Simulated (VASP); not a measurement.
Write the native input for VASP 6.6.1 that does the following.

```
Task                   : single point
Functional             : PBE
Potentials or basis    : VASP PAW PBE potentials, release 64 (La, Pd)
Cutoff                 : 520 eV
k mesh                 : 3 × 3 × 3
Occupations            : methfessel-paxton, width 0.05 eV
Spin                   : no spin polarisation
Dipole correction      : no
Further INCAR settings : ALGO = Normal; EDIFF = 1e-06; NBANDS = 28
```

The structure of LaPd3 lies in POSCAR:

```
LaPd3
1.0
    4.2280000000      0.0000000000      0.0000000000
    0.0000000000      4.2280000000      0.0000000000
    0.0000000000      0.0000000000      4.2280000000
La Pd
1 3
Direct
    0.9956500000      0.0204300000      0.0011000000
    0.0238000000      0.5021300000      0.5053900000
    0.5062800000      0.0170900000      0.5020000000
    0.4935900000      0.5097300000      0.9955600000
```

The input as run:

INCAR

```
  ALGO = Normal
  EDIFF = 1E-6
  ENCUT = 520
  GGA = PE
  ISIF = 2
  ISMEAR = 1
  LASPH = True
  LCHARG = False
  LREAL = False
  LWAVE = False
  NBANDS = 28
  NELM = 100
  PREC = Accurate
  SIGMA = 0.05
```

KPOINTS

```
k-points
0
Gamma
  3 3 3
```

Potentials or basis: VASP PAW PBE potentials, release 64 (La, Pd).

Run with:

```bash
$ cat potpaw_PBE.64/La/POTCAR potpaw_PBE.64/Pd/POTCAR > POTCAR
$ mpirun -np 1 vasp_std > vasp.out
```

It gave:

```yaml
Pressure: 0.2 GPa
Largest_force: 0.468 eV/Å
Band_gap_on_the_k_mesh: none (metal or under the smearing width)
```

Caveat: the k mesh is coarse (spacing up to 0.50 Å⁻¹), so the values aren't converged.

Run time: 36 s on 1 thread of Intel(R) Xeon(R) Platinum 8259CL CPU @ 2.50GHz (Skylake/Cascade Lake) (shared host), peak memory 0.19 GiB.
